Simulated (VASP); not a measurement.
A run of VASP 6.6.1:

INCAR

```
SYSTEM = Hf2Ge
  PREC = Accurate
  ENCUT = 520
  EDIFF = 1E-7
  ISMEAR = -1
  SIGMA = 0.05
  LREAL = .False.
  LASPH = .True.
  NELM = 100
  ALGO = Normal
  ISIF = 2
  LWAVE = .False.
  LCHARG = .False.
  GGA = PE
  NBANDS = 43
```

KPOINTS

```
regular mesh
0
Gamma
  7 7 7
  0 0 0
```

POSCAR

```
Hf2Ge
1.0
   -3.2902735919      3.2902735919      2.6464727123
    3.2902735919     -3.2902735919      2.6464727123
    3.2902735919      3.2902735919     -2.6464727123
Hf Ge
4 2
Direct
    0.6481320000      0.1602260000      0.8123910000
    0.1582280000      0.3463780000      0.5155680000
    0.3595760000      0.8558370000      0.2029700000
    0.8545220000      0.6564250000      0.5050590000
    0.2392960000      0.2411070000     -0.0012980000
    0.7491750000      0.7529620000     -0.0041530000
```

Potentials or basis: VASP PAW PBE potentials, release 64 (Hf_pv, Ge_d).

The run is started by

```bash
$ cat potpaw_PBE.64/Hf_pv/POTCAR potpaw_PBE.64/Ge_d/POTCAR > POTCAR
$ mpirun -np 1 vasp_std > vasp.out
```

Hardware: 1 thread of Intel(R) Xeon(R) 6975P-C (Granite Rapids), with other jobs on the host.

**Question.** How long does it take, and how much memory?

**Answer.** It took 6.4 min on 1 thread of Intel(R) Xeon(R) 6975P-C (Granite Rapids) (shared host), peak memory 0.73 GiB. Counts: scf iterations 16, k points 172.
